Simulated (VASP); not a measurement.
Write the native input for VASP 6.6.1 that does the following.

```
Task                   : single point
Functional             : PBEsol
Potentials or basis    : VASP PAW PBE potentials, release 64 (Co, Pd)
Cutoff                 : 520 eV
k mesh                 : 7 × 7 × 7
Occupations            : fermi-dirac, width 0.1 eV
Spin                   : collinear spin, ferromagnetic start
Starting moments       : [3.2, 0.0, 0.0, 0.0] μB
Dipole correction      : no
Further INCAR settings : ALGO = Normal; EDIFF = 1e-06; NBANDS = 32
```

The structure of CoPd3 lies in POSCAR:

```
CoPd3
1.0
    3.7458196954      0.0000000000      0.0000000000
    0.0000000000      3.7458196954      0.0000000000
    0.0000000000      0.0000000000      3.7458196954
Co Pd
1 3
Direct
    0.0000000000      0.0000000000      0.0000000000
    0.0000000000      0.5000000000      0.5000000000
    0.5000000000      0.0000000000      0.5000000000
    0.5000000000      0.5000000000      0.0000000000
```

These files were run (other wordings do the same):

INCAR

```
SYSTEM = CoPd3
  PREC = Accurate
  ENCUT = 520
  EDIFF = 1E-6
  ISMEAR = -1
  SIGMA = 0.1
  LREAL = .False.
  LASPH = .True.
  NELM = 150
  ALGO = Normal
  ISIF = 2
  LWAVE = .False.
  LCHARG = .False.
  ISPIN = 2
  MAGMOM = 3.2 0 0 0
  LORBIT = 11
  LMAXMIX = 4
  GGA = PS
  NBANDS = 32
```

KPOINTS

```
regular mesh
0
Gamma
  7 7 7
  0 0 0
```

Potentials or basis: VASP PAW PBE potentials, release 64 (Co, Pd).

Launch:

```sh
$ cat potpaw_PBE.64/Co/POTCAR potpaw_PBE.64/Pd/POTCAR > POTCAR
$ mpirun -np 1 vasp_std > vasp.out
```

Results of the run:

The pressure is 9.8 GPa and the net moment is 2.86 μB per cell. The site moments are Co +1.94; Pd +0.30 μB and the valence electrons inside the program's atomic spheres are Co 8.04; Pd 9.66.

Caveat: the cell stands under pressure; the PAW data sets were made with another functional, which shifts forces and pressure a little.

Run time: 99 s on 1 thread of Intel Xeon 8259CL, with other jobs on the host, peak memory 0.2 GiB.
